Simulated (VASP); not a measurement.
# BaSn5 (P6/mmm) in VASP: a series of runs

BaSn5 is run at these levels: PBEsol; tasks: single point.

All numbers are computed with VASP 6.6.1; they aren't measurements. Logs are shortened: lines on timing, memory, paths and dates and some standing lists are left out, and cuts for length are marked.

## Step 1: The cell of the first run

It takes space group P6/mmm (No. 191, hexagonal). The conventional cell has a = 5.458 Å, b = 5.458 Å, c = 7.409 Å, α = 90.00°, β = 90.00°, γ = 120.00°. Ba (site symmetry 6/mmm) has 14 Sn at 3.70 to 3.84 Å within 4.9 Å. Within 4.0 Å of Sn (site symmetry 3m) lie 7 Sn at 3.02 to 3.50 Å and 3 Ba at 3.84 Å. Within 4.6 Å of Sn (site symmetry 6/mmm) lie 12 Sn at 3.50 Å and 2 Ba at 3.70 Å.

## Step 2: Single point, PBEsol

The input, INCAR:

```
SYSTEM = BaSn5
ALGO     = Normal         ! electronic algorithm
EDIFF    = 1E-6           ! SCF threshold, eV
ENCUT    = 520            ! plane-wave cutoff, eV
GGA      = PS             ! functional
ISIF     = 2              ! what is computed and relaxed
ISMEAR   = 1              ! smearing method
LASPH    = .TRUE.         ! aspherical terms in the spheres
LCHARG   = .TRUE.         ! write CHGCAR
LELF     = .TRUE.         ! ELF
LREAL    = .FALSE.        ! projectors in reciprocal space
LVHAR    = .TRUE.       
LWAVE    = .FALSE.        ! write WAVECAR
NBANDS   = 49             ! bands
NELM     = 80             ! most SCF steps
PREC     = Accurate       ! precision mode
SIGMA    = 0.1            ! smearing width, eV
```

The input, KPOINTS:

```
k-points
0
G
  6 6 4
  0 0 0
```

The input, POSCAR:

```
BaSn5
1.0
    5.4582405857      0.0000000000      0.0000000000
   -2.7291202929      4.7269750152      0.0000000000
    0.0000000000      0.0000000000      7.4092927336
Ba Sn
1 5
Direct
    0.0000000000      0.0000000000      0.5000000000
    0.6666666667      0.3333333333      0.7959949600
    0.0000000000      0.0000000000      0.0000000000
    0.6666666667      0.3333333333      0.2040050400
    0.3333333333      0.6666666667      0.2040050400
    0.3333333333      0.6666666667      0.7959949600
```

Potentials or basis: VASP PAW PBE potentials, release 64 (Ba_sv, Sn_d).

Started as:

```bash
$ cat potpaw_PBE.64/Ba_sv/POTCAR potpaw_PBE.64/Sn_d/POTCAR > POTCAR
$ mpirun -np 1 vasp_std > vasp.out
```

OUTCAR:

```text
SYSTEM = BaSn5
   EDIFF = 1E-6
   ENCUT = 520
   GGA = PS
   ISIF = 2
   ISMEAR = 1
   LASPH = .TRUE.
   LREAL = .FALSE.
   NELM = 80
   PREC = Accurate

 ion  position               nearest neighbor table
   1  0.000  0.000  0.500-   3 3.70   3 3.70   4 3.84   5 3.84   6 3.84   2 3.84   2 3.84   4 3.84
                             5 3.84   6 3.84   2 3.84   4 3.84   5 3.84   6 3.84
   2  0.667  0.333  0.796-   4 3.02   6 3.15   6 3.15   6 3.15   3 3.50   3 3.50   3 3.50   1 3.84
                             1 3.84   1 3.84
   3  0.000  0.000  0.000-   2 3.50   4 3.50   5 3.50   6 3.50   2 3.50   4 3.50   5 3.50   6 3.50
                             2 3.50   4 3.50   5 3.50   6 3.50   1 3.70   1 3.70
   4  0.667  0.333  0.204-   2 3.02   5 3.15   5 3.15   5 3.15   3 3.50   3 3.50   3 3.50   1 3.84
                             1 3.84   1 3.84
   5  0.333  0.667  0.204-   6 3.02   4 3.15   4 3.15   4 3.15   3 3.50   3 3.50   3 3.50   1 3.84
                             1 3.84   1 3.84
   6  0.333  0.667  0.796-   5 3.02   2 3.15   2 3.15   2 3.15   3 3.50   3 3.50   3 3.50   1 3.84
                             1 3.84   1 3.84

  LATTYP: Found a hexagonal cell.
 ALAT       =     5.4582405857
 C/A-ratio  =     1.3574507421

  Lattice vectors:

 A1 = (   5.4582405857,   0.0000000000,   0.0000000000)
 A2 = (  -2.7291202929,   4.7269750152,   0.0000000000)
 A3 = (   0.0000000000,   0.0000000000,   7.4092927336)

Analysis of symmetry for initial positions (statically):
=====================================================================
 Subroutine PRICEL returns:
 Original cell was already a primitive cell.

 Routine SETGRP: Setting up the symmetry group for a
 hexagonal supercell.

 Subroutine GETGRP returns: Found 24 space group operations
 (whereof 24 operations were pure point group operations)
 out of a pool of 24 trial point group operations.

The static configuration has the point symmetry D_6h.

Analysis of symmetry for dynamics (positions and initial velocities):
=====================================================================
 Subroutine PRICEL returns:
 Original cell was already a primitive cell.

 Routine SETGRP: Setting up the symmetry group for a
 hexagonal supercell.

 Subroutine GETGRP returns: Found 24 space group operations
 (whereof 24 operations were pure point group operations)
 out of a pool of 24 trial point group operations.

The dynamic configuration has the point symmetry D_6h.

[... 104 lines left out ...]
   EDIFFG = 0.1E-04   stopping-criterion for IOM
   NSW    =      0    number of steps for IOM
   IBRION =     -1    ionic relax: 0-MD 1-quasi-New 2-CG
   NFREE  =      0    steps in history (QN), initial steepest desc. (CG)
   ISIF   =      2    stress and relaxation
   ISYM   =      2    0-nonsym 1-usesym 2-fastsym
   POTIM  = 0.5000    time-step for ionic-motion
   TEBEG  =    0.0;   TEEND  =   0.0 temperature during run
   PSTRESS=    0.0 pullay stress
   NELECT =      80.0000    total number of electrons
   NUPDOWN=      -1.0000    fix difference up-down
   EMIN   =  10.00;   EMAX   =-10.00  energy-range for DOS
   EFERMI =   0.00;   METHOD = LEGACY
   ISMEAR =     1;   SIGMA  =   0.10  broadening in eV -4-tet -1-fermi 0-gaus
   EFERMI_NEDOS =   21; number of points for ismear=-14 and -15
   IALGO  =     38    algorithm
   IMIX   =      4    mixing-type and parameters
     AMIX     =   0.40;   BMIX     =  1.00
     AMIX_MAG =   1.60;   BMIX_MAG =  1.00
  volume/ion in A,a.u.               =      31.86       215.01
  Fermi-wavevector in a.u.,A,eV,Ry     =   1.224524  2.314015 20.401374  1.499459
  Thomas-Fermi vector in A             =   2.359595
   LORBIT       =      0    0 simple, 1 ext, 2 COOP (PROOUT), +10 PAW based schemes
   GGA     = PS    functional components
   LHFCALC =     F    Hartree Fock is set to
   AEXX    =    0.0000 exact exchange contribution
   IVDW    =     0    specifies the selected vdW correction
   LEPSILON=     F    determine dielectric tensor
   LRPA    =     F    only Hartree local field effects (RPA)
 non-spin polarized calculation
 Methfessel and Paxton  Order N= 1 SIGMA  =   0.10
  energy-cutoff  :      520.00
  volume of cell :      191.17
 maximum number of plane-waves:      5166
 NGX is ok and might be reduce to    42
   NGX = 21   NGY = 21   NGZ = 27

 number of electron      80.0000036 magnetization

 Free energy of the ion-electron system (eV)
  ---------------------------------------------------
  ext. energy  EPLUGINS =         0.00000000
  ---------------------------------------------------
  free energy    TOTEN  =       -25.34209907 eV

  energy without entropy =      -25.34217490  energy(sigma->0) =      -25.34212434

 E-fermi :   5.9406     XC(G=0):  -9.7467

 val. band max:        5.9328954546   @ k =   0.1667   0.1667   0.0000
 cond. band min:       5.9614809053   @ k =   0.3333   0.1667   0.0000
 fundamental gap:      0.0285854507
 Fermi energy:         5.9406122010

 k-point     1 :       0.0000    0.0000    0.0000
  band No.  band energies     occupation
      1     -22.2745      2.00000
      2     -15.3690      2.00000
      3     -15.3154      2.00000
      4     -15.3154      2.00000
      5     -15.2806      2.00000
      6     -15.2806      2.00000
[... 1081 lines left out ...]
     48      10.1972      0.00000
     49      10.5427      0.00000

------------------------ aborting loop because EDIFF is reached ----------------------------------------

  FORCE on cell =-STRESS in cart. coord.  units (eV):
  Direction    XX          YY          ZZ          XY          YZ          ZX
  --------------------------------------------------------------------------------------
  -------------------------------------------------------------------------------------
  Total       -3.1456041     -3.1456041     -4.6946124      0.0000000     -0.0000000      0.0000000
  in kB      -26.3634296    -26.3634297    -39.3457285      0.0000000     -0.0000000      0.0000000
  external PRESSURE =     -30.6908626 kB  Pullay stress =       0.0000000 kB

 VOLUME and BASIS-vectors are now :
 -----------------------------------------------------------------------------
  energy-cutoff  :      520.00
  volume of cell :      191.17
      direct lattice vectors                 reciprocal lattice vectors
     5.458240586  0.000000000  0.000000000     0.183209220  0.105775892  0.000000000
    -2.729120293  4.726975015  0.000000000     0.000000000  0.211551785  0.000000000
     0.000000000  0.000000000  7.409292734     0.000000000  0.000000000  0.134965649

 POSITION                                       TOTAL-FORCE (eV/Angst)
 -----------------------------------------------------------------------------------
      0.00000      0.00000      3.70465        -0.000000     -0.000000      0.000000
      2.72912      1.57566      5.89776        -0.000000      0.000000      0.176497
      0.00000      0.00000      0.00000        -0.000000     -0.000000      0.000000
      2.72912      1.57566      1.51153         0.000000      0.000000     -0.176497
     -0.00000      3.15132      1.51153         0.000000      0.000000     -0.176497
     -0.00000      3.15132      5.89776         0.000000     -0.000000      0.176497
 -----------------------------------------------------------------------------------
    total drift:                                0.000000      0.000000      0.000000

  FREE ENERGIE OF THE ION-ELECTRON SYSTEM (eV)
  ---------------------------------------------------
  free  energy   TOTEN  =       -25.3420990659 eV

  energy  without entropy=      -25.3421748980  energy(sigma->0) =      -25.34212434
```

OSZICAR:

```text
N       E                     dE             d eps       ncg     rms          rms(c)
DAV:   1     0.900336993008E+03    0.90034E+03   -0.38265E+04  2163   0.231E+03
DAV:   2     0.116392974268E+03   -0.78394E+03   -0.76188E+03  2082   0.635E+02
DAV:   3    -0.168770077680E+02   -0.13327E+03   -0.12929E+03  2474   0.220E+02
DAV:   4    -0.250745771145E+02   -0.81976E+01   -0.80663E+01  2576   0.565E+01
DAV:   5    -0.254874871011E+02   -0.41291E+00   -0.41179E+00  3169   0.110E+01    0.457E+00
DAV:   6    -0.253769471174E+02    0.11054E+00   -0.22759E-01  2739   0.419E+00    0.250E+00
DAV:   7    -0.253433438193E+02    0.33603E-01   -0.12014E-01  2561   0.286E+00    0.348E-01
DAV:   8    -0.253420023638E+02    0.13415E-02   -0.14405E-02  2612   0.107E+00    0.902E-02
DAV:   9    -0.253420796730E+02   -0.77309E-04   -0.93194E-04  3194   0.238E-01    0.401E-02
DAV:  10    -0.253420989371E+02   -0.19264E-04   -0.92282E-05  2916   0.107E-01    0.137E-02
DAV:  11    -0.253420991117E+02   -0.17459E-06   -0.13278E-05  2378   0.333E-02    0.310E-03
DAV:  12    -0.253420990659E+02    0.45762E-07   -0.79847E-07  1408   0.810E-03
   1 F= -.25342099E+02 E0= -.25342124E+02  d E =0.758321E-04
```

stdout:

```text
POSCAR found type information on POSCAR BaSn
 POSCAR found :  2 types and       6 ions
 scaLAPACK will be used
 -----------------------------------------------------------------------------
|                                                                             |
|                                                                             |
|     You enforced a specific xc type in the INCAR file but a different       |
|     I HOPE YOU KNOW WHAT YOU ARE DOING!                                     |
|                                                                             |
 -----------------------------------------------------------------------------

 LDA part: xc-table for (Slater+PW92), standard interpolation
 POSCAR, INCAR and KPOINTS ok, starting setup
 FFT: planning ... GRIDC
 FFT: planning ... GRID_SOFT
 FFT: planning ... GRID
 WAVECAR not read
 entering main loop
```

It took 4.4 min on 1 thread of Intel Xeon Platinum 8488C (Sapphire Rapids), shared host; peak memory 0.37 GiB.

Results:

```
Free energy            : -25.3421 eV
Pressure               : -3.1 GPa
Largest force          : 0.176 eV/Å
Band gap on the k mesh : zero (bands 40 and 41 overlap by 2.24 eV)
```

Forces in eV/Å, atoms in the order of the input:
```
Ba   0.000  0.000  0.000
Sn   0.000  0.000  0.176
Sn   0.000  0.000  0.000
Sn   0.000  0.000 -0.176
Sn   0.000  0.000 -0.176
Sn   0.000  0.000  0.176
```

Stress tensor (GPa, compression positive):
```
-2.64  0.00  0.00
 0.00 -2.64  0.00
 0.00  0.00 -3.93
```

Levels at points of the mesh, in eV from the Fermi level:
| k point | band 38 | band 39 | band 40 | band 41 | band 42 | band 43 |
| --- | --- | --- | --- | --- | --- | --- |
| (0.00, 0.00, 0.00) | -1.49 | -1.49 | -0.69 | -0.69 | 0.30 | 0.60 |
| (0.50, 0.00, 0.00) | -1.89 | -1.11 | 0.47 | 1.87 | 2.00 | 2.25 |
| (0.00, 0.00, 0.50) | -1.72 | -1.55 | -1.41 | -1.37 | -1.37 | 0.80 |
| (0.50, 0.00, 0.50) | -1.66 | -0.37 | 0.87 | 0.95 | 1.29 | 1.67 |

Caveat: the cell stands under tension; the PAW data sets were made with another functional, which shifts forces and pressure a little; spin-orbit coupling is left out, which moves the levels of the heavy elements.

(Continued in part 2 of 2.)

The gap in the log of VASP goes by the Fermi energy; the results here count the filled bands.